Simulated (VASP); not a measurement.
## ZrGe2S: relaxation of the atoms with PBE+MBD

ZrGe2S, a slab with vacuum:

```
Ge Zr S
1.0
     3.62600    0.00000    0.00000
     0.00000    3.62600    0.00000
     0.00000    0.00000   23.01900
Ge Zr S
4 2 2
Cartesian
  0.0000 0.0000 7.5000
  1.8130 1.8130 7.5000
  0.0000 0.0000 15.5190
  1.8130 1.8130 15.5190
  0.0000 1.8130 9.7132
  1.8130 0.0000 13.3058
  1.8130 0.0000 10.5312
  0.0000 1.8130 12.4878
```

```yaml
Program: VASP 6.6.1
Task: relaxation of the atoms
Functional: PBE
Dispersion: MBD
Potentials_or_basis: VASP PAW PBE potentials, release 64 (Ge_d, Zr_sv, S)
Cutoff: 520 eV
k_mesh: 5 × 5 × 1
Occupations: fermi-dirac, width 0.05 eV
Spin: no spin polarisation
Dipole_correction: yes
Atoms_held_fixed_from_0: "[0, 1, 4, 6]"
Further_INCAR_settings: ALGO = Normal; EDIFF = 1e-07; IBRION = 2; EDIFFG = -0.01; NSW = 40
```

The energy gained by relaxing is 17.1 meV/atom, the ionic steps are 15 and the band gap on the k mesh is none (metal or under the smearing width). The hirshfeld charges are Ge -0.05, -0.04; Zr +0.30, +0.32; S -0.21, -0.22 e. The dispersion energy per atom is -0.477 eV.

Step by step:
```
step  energy change (eV)  largest force (eV/Å)  pressure (GPa)
   1              0.0000                1.3286           -0.97
   2             -0.0797                1.3980           -0.93
   3             -0.1221                1.4238           -0.89
   4             -0.1258                1.4299           -0.86
   5             -0.1258                1.4302           -0.87
   6             -0.1303                1.4022           -0.86
   7             -0.1328                1.3752           -0.85
   8             -0.1338                1.3105           -0.83
   9             -0.1341                1.3365           -0.84
  10             -0.1349                1.3319           -0.82
  11             -0.1359                1.3179           -0.74
  12             -0.1365                1.3226           -0.70
  13             -0.1366                1.3273           -0.66
  14             -0.1367                1.3231           -0.65
  15             -0.1366                1.3174           -0.63
```

Final structure:
```xyz
8
Lattice="3.6260 0.0000 0.0000 0.0000 3.6260 0.0000 0.0000 0.0000 23.0190" Properties=species:S:1:pos:R:3 pbc="T T T"
Ge    0.0000    0.0000    7.5000
Ge    1.8130    1.8130    7.5000
Ge    0.0000    0.0000   15.5080
Ge    1.8130    1.8130   15.5080
Zr    0.0000    1.8130    9.7132
Zr    1.8130    0.0000   13.1165
S     1.8130    0.0000   10.5312
S     0.0000    1.8130   12.4329
```

Levels at points of the mesh, in eV from the Fermi level:
```
           k point  band 43  band 44  band 45  band 46  band 47  band 48  band 49  band 50
(0.00, 0.00, 0.00)    -1.63    -1.48    -1.48    -1.18    -0.56    -0.03     1.33     1.70
```

It took 15 min on 1 thread of Intel(R) Xeon(R) 6975P-C (Granite Rapids), with other jobs on the host, peak memory 0.44 GiB.
